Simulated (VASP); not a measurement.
# YS (Immm) in VASP: further runs

Runs on YS. Level: r2SCAN. Tasks: single point.

Program: VASP 6.6.1. These are calculated values, not measurements. Logs are shortened: lines on timing, memory, paths and dates and some standing lists are left out, and cuts for length are marked.

## Step 1: The cell of the first run

It takes space group Immm (No. 71, orthorhombic). Conventional cell: a = 3.832 Å, b = 3.929 Å, c = 5.487 Å, α = 90.00°, β = 90.00°, γ = 90.00°. Within 3.6 Å of Y (site symmetry mmm) lie 6 S at 2.74 Å. Within 3.6 Å of S (site symmetry mmm) lie 6 Y at 2.74 Å.

## Step 2: Single point, r2SCAN (strain +0.0250 x Voigt [0, 0, 0, 1, 0, 0])

The input, POSCAR:

```
YS
1.0
    0.0000000000      2.7779456250      2.7779456250
    2.7436500000      0.0342956250      2.7436500000
    2.7436500000      2.7436500000      0.0342956250
Y S
1 1
Direct
    0.5000000000      0.5000000000      0.5000000000
    0.0000000000      0.0000000000      0.0000000000
```

The input, INCAR.step1:

```
SYSTEM = YS
PREC = Accurate
ENCUT = 520
ISMEAR = 0
SIGMA = 0.15
LREAL = .FALSE.
LASPH = .TRUE.
NELM = 60
NBANDS = 16
GGA = PE
ALGO = Normal
EDIFF = 1E-4
LWAVE = .TRUE.
LCHARG = .FALSE.
```

The input, INCAR.step2:

```
SYSTEM = YS
PREC = Accurate
ENCUT = 520
EDIFF = 1E-7
ISMEAR = 0
SIGMA = 0.15
LREAL = .FALSE.
LASPH = .TRUE.
NELM = 60
ALGO = Normal
ISIF = 2
LWAVE = .FALSE.
LCHARG = .TRUE.
METAGGA = R2SCAN
LMIXTAU = .TRUE.
LELF = .TRUE.
LVHAR = .TRUE.
NBANDS = 16
ISTART = 1
```

The input, KPOINTS:

```
Automatic mesh
0
G
  16 16 16
  0 0 0
```

Potentials or basis: VASP PAW PBE potentials, release 64 (Y_sv, S).

Started as:

```bash
> cat potpaw_PBE.64/Y_sv/POTCAR potpaw_PBE.64/S/POTCAR > POTCAR
> cp INCAR.step1 INCAR
> mpirun -np 1 vasp_std > vasp.out
> cp INCAR.step2 INCAR
> mpirun -np 1 vasp_std > vasp.out
```

OUTCAR:

```text
SYSTEM = YS
   PREC = Accurate
   ENCUT = 520
   EDIFF = 1E-7
   ISMEAR = 0
   LREAL = .FALSE.
   LASPH = .TRUE.
   NELM = 60
   ISIF = 2
   METAGGA = R2SCAN
   ISTART = 1

 ion  position               nearest neighbor table
   1  0.500  0.500  0.500-   2 2.74   2 2.74   2 2.74   2 2.74   2 2.74   2 2.74
   2  0.000  0.000  0.000-   1 2.74   1 2.74   1 2.74   1 2.74   1 2.74   1 2.74

  LATTYP: Found a body centered orthorhombic cell.
 ALAT       =     3.8316057024
 B/A-ratio  =     1.0253164557
 C/A-ratio  =     1.4321149999

  Lattice vectors:

 A1 = (  -2.7436500000,   2.7436500000,   0.0342956250)
 A2 = (  -2.7436500000,  -2.7436500000,  -0.0342956250)
 A3 = (   2.7436500000,   0.0342956250,   2.7436500000)

Analysis of symmetry for initial positions (statically):
=====================================================================
 Subroutine PRICEL returns:
 Original cell was already a primitive cell.

 Routine SETGRP: Setting up the symmetry group for a
 body centered orthorhombic supercell.

 Subroutine GETGRP returns: Found  8 space group operations
 (whereof  8 operations were pure point group operations)
 out of a pool of  8 trial point group operations.

The static configuration has the point symmetry D_2h.

Analysis of symmetry for dynamics (positions and initial velocities):
=====================================================================
 Subroutine PRICEL returns:
 Original cell was already a primitive cell.

 Routine SETGRP: Setting up the symmetry group for a
 body centered orthorhombic supercell.

 Subroutine GETGRP returns: Found  8 space group operations
 (whereof  8 operations were pure point group operations)
 out of a pool of  8 trial point group operations.

The dynamic configuration has the point symmetry D_2h.

 Subroutine INISYM returns: Found  8 space group operations
 (whereof  8 operations are pure point group operations),
 and found     1 'primitive' translations

----------------------------------------------------------------------------------------

                                     Primitive cell

  volume of cell :      41.2998

  direct lattice vectors                    reciprocal lattice vectors
     0.000000000  2.777945625  2.777945625    -0.182238988  0.179989124  0.179989124
     2.743650000  0.034295625  2.743650000     0.182238988 -0.184545811  0.184545811
     2.743650000  2.743650000  0.034295625     0.182238988  0.184545811 -0.184545811

  length of vectors
     3.928608378  3.880258604  3.880258604     0.313054657  0.318316449  0.318316449

  position of ions in fractional coordinates (direct lattice)
     0.500000000  0.500000000  0.500000000
     0.000000000  0.000000000  0.000000000

  ion indices of the primitive-cell ions
   primitive index   ion index
                 1           1
                 2           2

----------------------------------------------------------------------------------------

 KPOINTS: Automatic mesh

Automatic generation of k-mesh.
 Grid dimensions read from file:
 generate k-points for:   16   16   16

 Generating k-lattice:

  Cartesian coordinates                     Fractional coordinates (reciprocal lattice)
    -0.011389937  0.011249320  0.011249320     0.062500000  0.000000000 -0.000000000
     0.011389937 -0.011534113  0.011534113     0.000000000  0.062500000  0.000000000
     0.011389937  0.011534113 -0.011534113     0.000000000  0.000000000  0.062500000

  Length of vectors
     0.019565916  0.019894778  0.019894778

  Shift w.r.t. Gamma in fractional coordinates (k-lattice)
     0.000000000  0.000000000  0.000000000

 Subroutine IBZKPT returns following result:
 ===========================================

 Found    621 irreducible k-points:

 Following reciprocal coordinates:
            Coordinates               Weight
  0.000000  0.000000  0.000000      1.000000
  0.062500  0.000000  0.000000      4.000000
  0.125000  0.000000  0.000000      4.000000
  0.187500  0.000000  0.000000      4.000000
  0.250000  0.000000  0.000000      4.000000
  0.312500 -0.000000  0.000000      4.000000
[... 16 lines left out ...]
 -0.187500  0.062500 -0.000000      8.000000
 -0.125000  0.062500  0.000000      8.000000
 [... further k-points ...]
   k-points           NKPTS =    621   k-points in BZ     NKDIM =    621   number of bands    NBANDS=     16
   number of dos      NEDOS =    301   number of ions     NIONS =      2
   total plane-waves  NPLWV =  27000
   dimension x,y,z NGX =    30 NGY =   30 NGZ =   30
   dimension x,y,z NGXF=    60 NGYF=   60 NGZF=   60
   ions per type =               1   1
   NGX,Y,Z   is equivalent  to a cutoff of  12.70, 12.85, 12.85 a.u.
   NGXF,Y,Z  is equivalent  to a cutoff of  25.39, 25.71, 25.71 a.u.
 SYSTEM =  YS
   PREC   = accura    normal or accurate (medium, high low for compatibility)
   ISTART =      1    job   : 0-new  1-cont  2-samecut
   ICHARG =      0    charge: 1-file 2-atom 10-const
   ISPIN  =      1    spin polarized calculation?
   LNONCOLLINEAR =      F non collinear calculations
   LSORBIT =      F    spin-orbit coupling
   LASPH  =      T    aspherical Exc in radial PAW
   ENCUT  =  520.0 eV  38.22 Ry    6.18 a.u.   7.30  7.21  7.21*2*pi/ulx,y,z
   NELM   =     60;   NELMIN=  2; NELMDL=  0     # of ELM steps
   EDIFF  = 0.1E-06   stopping-criterion for ELM
   LREAL  =      F    real-space projection
   EDIFFG = 0.1E-05   stopping-criterion for IOM
   NSW    =      0    number of steps for IOM
   IBRION =     -1    ionic relax: 0-MD 1-quasi-New 2-CG
   NFREE  =      0    steps in history (QN), initial steepest desc. (CG)
   ISIF   =      2    stress and relaxation
   ISYM   =      2    0-nonsym 1-usesym 2-fastsym
   POTIM  = 0.5000    time-step for ionic-motion
   TEBEG  =    0.0;   TEEND  =   0.0 temperature during run
   PSTRESS=    0.0 pullay stress
   NELECT =      17.0000    total number of electrons
   NUPDOWN=      -1.0000    fix difference up-down
   EMIN   =  10.00;   EMAX   =-10.00  energy-range for DOS
   EFERMI =   0.00;   METHOD = LEGACY
   ISMEAR =     0;   SIGMA  =   0.15  broadening in eV -4-tet -1-fermi 0-gaus
   EFERMI_NEDOS =   21; number of points for ismear=-14 and -15
   IALGO  =     38    algorithm
   IMIX   =      4    mixing-type and parameters
     AMIX     =   0.40;   BMIX     =  1.00
     AMIX_MAG =   1.60;   BMIX_MAG =  1.00
  volume/ion in A,a.u.               =      20.65       139.35
  Fermi-wavevector in a.u.,A,eV,Ry     =   1.217797  2.301303 20.177856  1.483031
  Thomas-Fermi vector in A             =   2.353106
   LORBIT       =      0    0 simple, 1 ext, 2 COOP (PROOUT), +10 PAW based schemes
   METAGGA = R2SCAN    functional components
   LHFCALC =     F    Hartree Fock is set to
   AEXX    =    0.0000 exact exchange contribution
   IVDW    =     0    specifies the selected vdW correction
   LEPSILON=     F    determine dielectric tensor
   LRPA    =     F    only Hartree local field effects (RPA)
 non-spin polarized calculation
 Gauss-broadening in eV      SIGMA  =   0.15
  energy-cutoff  :      520.00
  volume of cell :       41.30
 maximum number of plane-waves:      1126
 NGX is ok and might be reduce to    30
   NGX = 15   NGY = 15   NGZ = 15

 number of electron      16.9999999 magnetization

 Free energy of the ion-electron system (eV)
  ---------------------------------------------------
  ext. energy  EPLUGINS =         0.00000000
  ---------------------------------------------------
  free energy    TOTEN  =       -32.83304051 eV

  energy without entropy =      -32.82411179  energy(sigma->0) =      -32.82857615

 E-fermi :   7.1424     XC(G=0): -11.0652

 val. band max:        7.1396905299   @ k =   0.0000  -0.1250   0.0625
 cond. band min:       7.1462896862   @ k =   0.0625   0.0625   0.0000
 fundamental gap:      0.0065991563
 Fermi energy:         7.1423669627

 k-point     1 :       0.0000    0.0000    0.0000
  band No.  band energies     occupation
      1     -37.9755      2.00000
      2     -17.2629      2.00000
      3     -17.2557      2.00000
      4     -17.2469      2.00000
      5      -8.9637      2.00000
      6       3.1399      2.00000
[... 8 lines left out ...]
     15      14.3167      0.00000
     16      19.8188      0.00000

 k-point     2 :       0.0625    0.0000    0.0000
  band No.  band energies     occupation
      1     -37.9744      2.00000
      2     -17.2794      2.00000
      3     -17.2586      2.00000
      4     -17.2482      2.00000
      5      -8.9181      2.00000
      6       2.9335      2.00000
[... 8 lines left out ...]
     15      14.4952      0.00000
     16      19.4226      0.00000

 k-point     3 :       0.1250    0.0000    0.0000
  band No.  band energies     occupation
      1     -37.9712      2.00000
      2     -17.3310      2.00000
      3     -17.2618      2.00000
      4     -17.2517      2.00000
      5      -8.7869      2.00000
      6       2.3902      2.00000
[... 8 lines left out ...]
     15      14.9792      0.00000
     16      18.5530      0.00000

 k-point     4 :       0.1875    0.0000    0.0000
  band No.  band energies     occupation
      1     -37.9664      2.00000
      2     -17.4068      2.00000
      3     -17.2659      2.00000
      4     -17.2569      2.00000
      5      -8.5870      2.00000
      6       1.7112      2.00000
[... 8 lines left out ...]
     15      15.5232      0.00000
     16      17.8001      0.00000
[... 324 lines left out ...]
 k-point    22 :      -0.2500    0.0625    0.0000
  band No.  band energies     occupation
      1     -37.9580      2.00000
      2     -17.5226      2.00000
      3     -17.2844      2.00000
      4     -17.2649      2.00000
      5      -8.2446      2.00000
      6       0.7699      2.00000
[... 8 lines left out ...]
     15      15.4972      0.00000
     16      16.2034      0.00000

 k-point    23 :      -0.1875    0.0625   -0.0000
  band No.  band energies     occupation
      1     -37.9636      2.00000
      2     -17.4385      2.00000
      3     -17.2780      2.00000
      4     -17.2594      2.00000
      5      -8.4841      2.00000
      6       1.3856      2.00000
[... 8 lines left out ...]
     15      15.7090      0.00000
     16      16.9667      0.00000

 k-point    24 :      -0.1250    0.0625    0.0000
  band No.  band energies     occupation
      1     -37.9687      2.00000
      2     -17.3604      2.00000
      3     -17.2714      2.00000
      4     -17.2554      2.00000
      5      -8.6930      2.00000
      6       2.0249      2.00000
[... 8 lines left out ...]
     15      15.3307      0.00000
     16      17.8322      0.00000

 [... further k-points ...]
[... 5 lines left out ...]
  --------------------------------------------------------------------------------------
  -------------------------------------------------------------------------------------
  Total        0.5429715      0.5499468      0.5499468      0.0000000     -0.1780006      0.0000000
  in kB       21.0639287     21.3345282     21.3345282      0.0000000     -6.9053200      0.0000000
  external PRESSURE =      21.2443284 kB  Pullay stress =       0.0000000 kB

 VOLUME and BASIS-vectors are now :
 -----------------------------------------------------------------------------
  energy-cutoff  :      520.00
  volume of cell :       41.30
      direct lattice vectors                 reciprocal lattice vectors
     0.000000000  2.777945625  2.777945625    -0.182238988  0.179989124  0.179989124
     2.743650000  0.034295625  2.743650000     0.182238988 -0.184545811  0.184545811
     2.743650000  2.743650000  0.034295625     0.182238988  0.184545811 -0.184545811

 POSITION                                       TOTAL-FORCE (eV/Angst)
 -----------------------------------------------------------------------------------
      2.74365      2.77795      2.77795         0.000000      0.000000      0.000000
      0.00000      0.00000      0.00000         0.000000     -0.000000     -0.000000
 -----------------------------------------------------------------------------------
    total drift:                               -0.000000     -0.000000      0.000000

  FREE ENERGIE OF THE ION-ELECTRON SYSTEM (eV)
  ---------------------------------------------------
  free  energy   TOTEN  =       -32.8330405149 eV

  energy  without entropy=      -32.8241117857  energy(sigma->0) =      -32.82857615
```

It took 62 min on 1 thread of Intel Xeon 8259CL, shared host; peak memory 0.52 GiB.

Results:

| Quantity | Value |
| --- | --- |
| Free energy | -32.8330 eV |
| Pressure | 2.1 GPa |
| Band gap on the k mesh | zero (an odd number of electrons rules out a gap without spin polarisation) |

Levels at points of the mesh, in eV from the Fermi level:
| k point | band 7 | band 8 | band 9 | band 10 | band 11 | band 12 |
| --- | --- | --- | --- | --- | --- | --- |
| (0.00, 0.00, 0.00) | -3.94 | -3.88 | -0.34 | -0.22 | -0.07 | 0.68 |
| (0.50, 0.00, 0.00) | -5.79 | -5.67 | 2.16 | 2.62 | 2.91 | 2.94 |
| (0.00, 0.50, 0.00) | -5.89 | -5.78 | 2.09 | 2.77 | 2.84 | 3.11 |
| (0.50, 0.50, 0.00) | -4.67 | -4.66 | -2.41 | 1.94 | 3.46 | 3.91 |
| (0.00, 0.50, 0.50) | -4.75 | -4.57 | -2.41 | 1.95 | 3.55 | 3.91 |

Caveat: the cell differs from its parent crystal (strain +0.0250 x Voigt [0, 0, 0, 1, 0, 0]); the PAW data sets were made with another functional, which shifts forces and pressure a little; an odd number of electrons without spin polarisation forces a metal; a magnetic or distorted state may lie lower.

## Step 3: Single point, r2SCAN (strain +0.0125 x Voigt [0, 0, 0, 1, 0, 0])

The input, POSCAR:

```
YS
1.0
    0.0000000000      2.7607978125      2.7607978125
    2.7436500000      0.0171478125      2.7436500000
    2.7436500000      2.7436500000      0.0171478125
Y S
1 1
Direct
    0.5000000000      0.5000000000      0.5000000000
    0.0000000000      0.0000000000      0.0000000000
```

The input, INCAR.step1:

```
SYSTEM = YS
ALGO     = Normal         ! electronic algorithm
EDIFF    = 1E-4           ! SCF threshold, eV
ENCUT    = 520            ! plane-wave cutoff, eV
GGA      = PE             ! functional
ISMEAR   = 0              ! smearing method
LASPH    = .TRUE.         ! aspherical terms in the spheres
LCHARG   = .FALSE.        ! write CHGCAR
LREAL    = .FALSE.        ! projectors in reciprocal space
LWAVE    = .TRUE.         ! write WAVECAR
NBANDS   = 16             ! bands
NELM     = 60             ! most SCF steps
PREC     = Accurate       ! precision mode
SIGMA    = 0.15           ! smearing width, eV
```

The input, INCAR.step2:

```
SYSTEM = YS
ALGO     = Normal         ! electronic algorithm
EDIFF    = 1E-6           ! SCF threshold, eV
ENCUT    = 520            ! plane-wave cutoff, eV
ISIF     = 2              ! what is computed and relaxed
ISMEAR   = 0              ! smearing method
ISTART   = 1            
LASPH    = .TRUE.         ! aspherical terms in the spheres
LCHARG   = .TRUE.         ! write CHGCAR
LELF     = .TRUE.         ! ELF
LMIXTAU  = .TRUE.       
LREAL    = .FALSE.        ! projectors in reciprocal space
LVHAR    = .TRUE.       
LWAVE    = .FALSE.        ! write WAVECAR
METAGGA  = R2SCAN         ! meta-GGA
NBANDS   = 16             ! bands
NELM     = 60             ! most SCF steps
PREC     = Accurate       ! precision mode
SIGMA    = 0.15           ! smearing width, eV
```

The input, KPOINTS:

```
k-points
0
G
  16 16 16
  0 0 0
```

Potentials or basis: VASP PAW PBE potentials, release 64 (Y_sv, S).

Started as:

```bash
> cat potpaw_PBE.64/Y_sv/POTCAR potpaw_PBE.64/S/POTCAR > POTCAR
> cp INCAR.step1 INCAR
> mpirun -np 1 vasp_std > vasp.out
> cp INCAR.step2 INCAR
> mpirun -np 1 vasp_std > vasp.out
```

OUTCAR:

```text
SYSTEM = YS
   EDIFF = 1E-6
   ENCUT = 520
   ISIF = 2
   ISMEAR = 0
   ISTART = 1
   LASPH = .TRUE.
   LREAL = .FALSE.
   METAGGA = R2SCAN
   NELM = 60
   PREC = Accurate

 ion  position               nearest neighbor table
   1  0.500  0.500  0.500-   2 2.74   2 2.74   2 2.74   2 2.74   2 2.74   2 2.74
   2  0.000  0.000  0.000-   1 2.74   1 2.74   1 2.74   1 2.74   1 2.74   1 2.74

  LATTYP: Found a body centered orthorhombic cell.
 ALAT       =     3.8558563714
 B/A-ratio  =     1.0125786164
 C/A-ratio  =     1.4231079873

  Lattice vectors:

[... 628 lines left out ...]
      4     -17.2576      2.00000
      5      -8.6933      2.00000
      6       2.0326      2.00000
[... 8 lines left out ...]
     15      15.3395      0.00000
     16      17.8294      0.00000

 [... further k-points ...]
[... 5 lines left out ...]
  --------------------------------------------------------------------------------------
  -------------------------------------------------------------------------------------
  Total        0.5427007      0.5443341      0.5443341      0.0000000     -0.0884905      0.0000000
  in kB       21.0509556     21.1143121     21.1143121      0.0000000     -3.4324787      0.0000000
  external PRESSURE =      21.0931933 kB  Pullay stress =       0.0000000 kB

 VOLUME and BASIS-vectors are now :
 -----------------------------------------------------------------------------
  energy-cutoff  :      520.00
  volume of cell :       41.30
      direct lattice vectors                 reciprocal lattice vectors
     0.000000000  2.760797812  2.760797812    -0.182238988  0.181107069  0.181107069
     2.743650000  0.017147813  2.743650000     0.182238988 -0.183385145  0.183385145
     2.743650000  2.743650000  0.017147813     0.182238988  0.183385145 -0.183385145

 POSITION                                       TOTAL-FORCE (eV/Angst)
 -----------------------------------------------------------------------------------
      2.74365      2.76080      2.76080         0.000000     -0.000000     -0.000000
      0.00000      0.00000      0.00000        -0.000000      0.000000      0.000000
 -----------------------------------------------------------------------------------
    total drift:                                0.000000     -0.000000      0.000000

  FREE ENERGIE OF THE ION-ELECTRON SYSTEM (eV)
  ---------------------------------------------------
  free  energy   TOTEN  =       -32.8347726265 eV

  energy  without entropy=      -32.8258231256  energy(sigma->0) =      -32.83029788
```

Wall time 63 min (1 thread of Intel Xeon 8259CL, shared host); peak memory 0.52 GiB.

Results:

```
Free energy            : -32.8348 eV
Pressure               : 2.1 GPa
Band gap on the k mesh : zero (an odd number of electrons rules out a gap without spin polarisation)
```

Levels at points of the mesh, in eV from the Fermi level:
```csv
k point,band 6,band 7,band 8,band 9,band 10,band 11,band 12,band 13
"(0.00, 0.00, 0.00)",-3.98,-3.95,-3.91,-0.27,-0.21,-0.14,0.67,0.67
"(0.50, 0.00, 0.00)",-7.63,-5.79,-5.73,2.14,2.73,2.88,2.91,6.02
"(0.00, 0.50, 0.00)",-7.62,-5.84,-5.79,2.11,2.80,2.86,2.99,5.98
"(0.50, 0.50, 0.00)",-6.10,-4.67,-4.67,-2.42,1.94,3.52,3.91,3.94
"(0.00, 0.50, 0.50)",-6.10,-4.71,-4.62,-2.42,1.95,3.54,3.91,3.91
```

Caveat: the cell differs from its parent crystal (strain +0.0125 x Voigt [0, 0, 0, 1, 0, 0]); the PAW data sets were made with another functional, which shifts forces and pressure a little; an odd number of electrons without spin polarisation forces a metal; a magnetic or distorted state may lie lower.
